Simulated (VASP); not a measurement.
Input of a VASP 6.6.1 run:

File INCAR:

```
  PREC = Accurate
  ENCUT = 520
  EDIFF = 1E-7
  ISMEAR = -1
  SIGMA = 0.1
  LREAL = F
  LASPH = T
  NELM = 100
  ALGO = Normal
  ISIF = 2
  LWAVE = F
  LCHARG = F
  GGA = PS
  NBANDS = 20
```

KPOINTS

```
regular mesh
0
Gamma
  8 8 8
```

File POSCAR:

```
ZrIn
1.0
    1.5925228319      0.9194434857      5.0400030240
   -1.5925228319      0.9194434857      5.0400030240
    0.0000000000     -1.8388869714      5.0400030240
Zr In
1 1
Direct
    0.5000000000      0.5000000000      0.5000000000
    0.0000000000      0.0000000000      0.0000000000
```

Potentials or basis: VASP PAW PBE potentials, release 64 (Zr_sv, In_d).

The run is started by

```bash
$ cat potpaw_PBE.64/Zr_sv/POTCAR potpaw_PBE.64/In_d/POTCAR > POTCAR
$ mpirun -np 1 vasp_std > vasp.out
```

(1) What does it give for the pressure?

(2) Predict the band gap on the k mesh.

Results:

(1) 0.0 GPa.

(2) zero (an odd number of electrons rules out a gap without spin polarisation).

Caveat: the PAW data sets were made with another functional, which shifts forces and pressure a little; spin-orbit coupling is left out, which moves the levels of the heavy elements.

Timing: the PBEsol single point behind this (2 atoms in its input) needed 76 s (wall time) on one MPI rank of AMD EPYC 9R14 (Zen 4). The host was shared with other jobs, which can slow a run.
